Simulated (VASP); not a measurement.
# ZrS2: what moves the LDA gap besides the functional, part 2 of 2

How far does the LDA gap of ZrS2 depend on cutoff, mesh and cell? The starting structure is a cell with measured lattice constants from the literature and the atomic positions of a computed structure of the Materials Project. Cell and atoms stay as given unless a step says otherwise.

VASP 6.6.1.

Results so far: reference 0.892 eV; cell and atoms relaxed by LDA 0.459 eV; no band path 0.897 eV.

**5. Bands with a cutoff of 500 eV (continued)**

Level of this step: LDA; plane waves and PAW (Zr_sv, S) (VASP).

From OUTCAR (step 5):

```text
  Total       -0.4333848     -0.4333848      0.6634781     -0.0000000      0.0000000      0.0000000
  in kB      -10.2633818    -10.2633818     15.7124326     -0.0000000      0.0000000      0.0000000
  external PRESSURE =      -1.6047770 kB  Pullay stress =       0.0000000 kB

 POSITION                                       TOTAL-FORCE (eV/Angst)
 -----------------------------------------------------------------------------------
      0.00000      0.00000      0.00000         0.000000     -0.000000      0.000000
     -0.00000      2.11397      1.38630        -0.000000      0.000000      0.432060
      1.83075      1.05698      4.44070         0.000000     -0.000000     -0.432060
 -----------------------------------------------------------------------------------
    total drift:                                0.000000      0.000000      0.000000

  FREE ENERGIE OF THE ION-ELECTRON SYSTEM (eV)
  ---------------------------------------------------
  free  energy   TOTEN  =       -23.3495266120 eV

  energy  without entropy=      -23.3495266120  energy(sigma->0) =      -23.34952661

[... 1 part as in an earlier step ...]

[... 2 further parts left out ...]
[key lines of the parts left out:]
E-fermi :   4.8685
```

With a cutoff of 500 eV the gap is 0.892 eV, +0.000 eV from the reference.

**6. Bands with a 10×10×6 mesh**

Against step 2 the input has a 10×10×6 mesh.

The input, INCAR:

```
SYSTEM = ZrS2
PREC = Accurate
ENCUT = 350
EDIFF = 1E-06
NELM = 100
ISMEAR = 0
SIGMA = 0.03
LREAL = .FALSE.
ALGO = Normal
GGA = CA
NBANDS = 25
LORBIT = 11
LWAVE = .FALSE.
LCHARG = .FALSE.
KPAR = 4
```

The input, POSCAR:

```
ZrS2
1.0
    3.6614999931      0.0000000000      0.0000000000
   -1.8307499965      3.1709520100      0.0000000000
    0.0000000000      0.0000000000      5.8270000000
Zr S
1 2
Direct
    0.0000000000      0.0000000000      0.0000000000
    0.3333333333      0.6666666667      0.2379099700
    0.6666666667      0.3333333333      0.7620900300
```

The input, KPOINTS:

```
Automatic mesh
0
Gamma
10 10 6
0 0 0
```

The input, KPOINTS_OPT:

```
Line mode
10
Line-mode
Reciprocal
  0.00000000   0.00000000   0.00000000 GAMMA
  0.50000000   0.00000000   0.00000000 M

  0.50000000   0.00000000   0.00000000 M
  0.33333333   0.33333333   0.00000000 K

  0.33333333   0.33333333   0.00000000 K
  0.00000000   0.00000000   0.00000000 GAMMA

  0.00000000   0.00000000   0.00000000 GAMMA
  0.00000000   0.00000000   0.50000000 A

  0.00000000   0.00000000   0.50000000 A
  0.50000000   0.00000000   0.50000000 L

  0.50000000   0.00000000   0.50000000 L
  0.33333333   0.33333333   0.50000000 H

  0.33333333   0.33333333   0.50000000 H
  0.00000000   0.00000000   0.50000000 A

  0.50000000   0.00000000   0.50000000 L
  0.50000000   0.00000000   0.00000000 M

  0.33333333   0.33333333   0.00000000 K
  0.33333333   0.33333333   0.50000000 H
```

Potentials, in the order of the species: Zr_sv and S (LDA family, release 64).

Started as:

```bash
$ mpirun -np 4 vasp_std
```

Output:

```text
[... set-up lines as in an earlier step ...]
 entering main loop
       N       E                     dE             d eps       ncg     rms          rms(c)
DAV:   1     0.120104009491E+03    0.12010E+03   -0.93431E+03  3616   0.662E+02
DAV:   2    -0.184779349686E+02   -0.13858E+03   -0.13335E+03  4421   0.197E+02
DAV:   3    -0.252474956613E+02   -0.67696E+01   -0.67065E+01  5562   0.388E+01
DAV:   4    -0.253953503427E+02   -0.14785E+00   -0.14772E+00  4910   0.505E+00
[...]
DAV:  11    -0.233476354729E+02    0.43130E-04   -0.21223E-04  4267   0.791E-02    0.502E-02
DAV:  12    -0.233476356422E+02   -0.16930E-06   -0.30562E-05  4296   0.311E-02    0.121E-02
DAV:  13    -0.233476349708E+02    0.67138E-06   -0.28595E-06  3838   0.884E-03
   1 F= -.23347635E+02 E0= -.23347635E+02  d E =-.392062E-39
 Start KPOINTS_OPT (optional k-point list driver)
k-point batch [1-72\90]
       N       E                     dE             ncg
DAV:   1    -0.585940835227E+04   -0.38654E+05     3640
DAV:   2    -0.156261533553E+05   -0.97667E+04     4472
DAV:   3    -0.161163514924E+05   -0.49020E+03     5502
DAV:   4    -0.161278854807E+05   -0.11534E+02     4919
DAV:   5    -0.161280244449E+05   -0.13896E+00     4952
DAV:   6    -0.161280268294E+05   -0.23844E-02     5158
DAV:   7    -0.161280268687E+05   -0.39322E-04     4570
DAV:   8    -0.161280268702E+05   -0.14993E-05     3373
DAV:   9    -0.161280268703E+05   -0.93591E-07     3140
k-point batch [73-90\90]
       N       E                     dE             ncg
DAV:   1     0.227102726061E+05   -0.14207E+05      900
DAV:   2     0.203373215666E+05   -0.23730E+04     1118
DAV:   3     0.202213947169E+05   -0.11593E+03     1404
DAV:   4     0.202190232944E+05   -0.23714E+01     1183
DAV:   5     0.202189790705E+05   -0.44224E-01     1241
DAV:   6     0.202189782762E+05   -0.79434E-03     1215
DAV:   7     0.202189782487E+05   -0.27508E-04     1170
DAV:   8     0.202189782473E+05   -0.13810E-05      815
DAV:   9     0.202189782472E+05   -0.63847E-07      756
```

The job ended after 9 s (4 MPI ranks of Intel Xeon 6975P-C (Granite Rapids), shared host; peak memory 0.8 GiB; 34 s of CPU time).

Parts of OUTCAR (step 6):

```text
  Total       -0.5069255     -0.5069255      0.5980535     -0.0000000      0.0000000      0.0000000
  in kB      -12.0049682    -12.0049682     14.1630535     -0.0000000      0.0000000      0.0000000
  external PRESSURE =      -3.2822943 kB  Pullay stress =       0.0000000 kB

 POSITION                                       TOTAL-FORCE (eV/Angst)
 -----------------------------------------------------------------------------------
      0.00000      0.00000      0.00000        -0.000000      0.000000     -0.000000
     -0.00000      2.11397      1.38630         0.000000      0.000000      0.440630
      1.83075      1.05698      4.44070        -0.000000     -0.000000     -0.440630
 -----------------------------------------------------------------------------------
    total drift:                               -0.000000      0.000000      0.000000

  FREE ENERGIE OF THE ION-ELECTRON SYSTEM (eV)
  ---------------------------------------------------
  free  energy   TOTEN  =       -23.3476349708 eV

  energy  without entropy=      -23.3476349708  energy(sigma->0) =      -23.34763497

[... 1 part as in an earlier step ...]

[... 2 further parts left out ...]
[key lines of the parts left out:]
E-fermi :   4.8529
```

With a 10×10×6 mesh the gap is 0.894 eV, +0.001 eV from the reference.

**7. Comparison**

| run | gap (eV) | change (eV) | core minutes |
| --- | --- | --- | --- |
| reference | 0.892 | - | 0.453 |
| cell and atoms relaxed by LDA | 0.459 | -0.433 | 0.427 |
| no band path | 0.897 | 0.005 | 0.267 |
| a cutoff of 500 eV | 0.892 | 0.0 | 1.13 |
| a 10×10×6 mesh | 0.894 | 0.001 | 0.6 |

Core minutes are wall time times ranks of the run shown, on a shared host.

**8. What came out**

```yaml
reference_gap: 0.892 eV
gap_with_cell_and_atoms_relaxed_by_lda: 0.459 eV
gap_with_no_band_path: 0.897 eV
gap_with_a_cutoff_of_500_ev: 0.892 eV
gap_with_a_10x10x6_mesh: 0.894 eV
```

What this shows: Among the runs that read a gap along the path, the one with cell and atoms relaxed by LDA moves it most, by -0.433 eV. On finer settings it changes by +0.000 eV with a cutoff of 500 eV and +0.001 eV with a 10×10×6 mesh. The functional's own error isn't tested here. Further runs on this material are not shown.

[Lines on the potential files, build, host, timing and source positions are cut from VASP's logs without a mark.]

[Logs are printed without paths, hosts, clocks, repeated set-up lines and the standing remarks that a program may print on its own settings, such as how far it seeks lower states.]

[Hosts, paths, dates, database ids (printed as entryN), source tags and the programs' standing remarks are cut or masked in the printed files.]
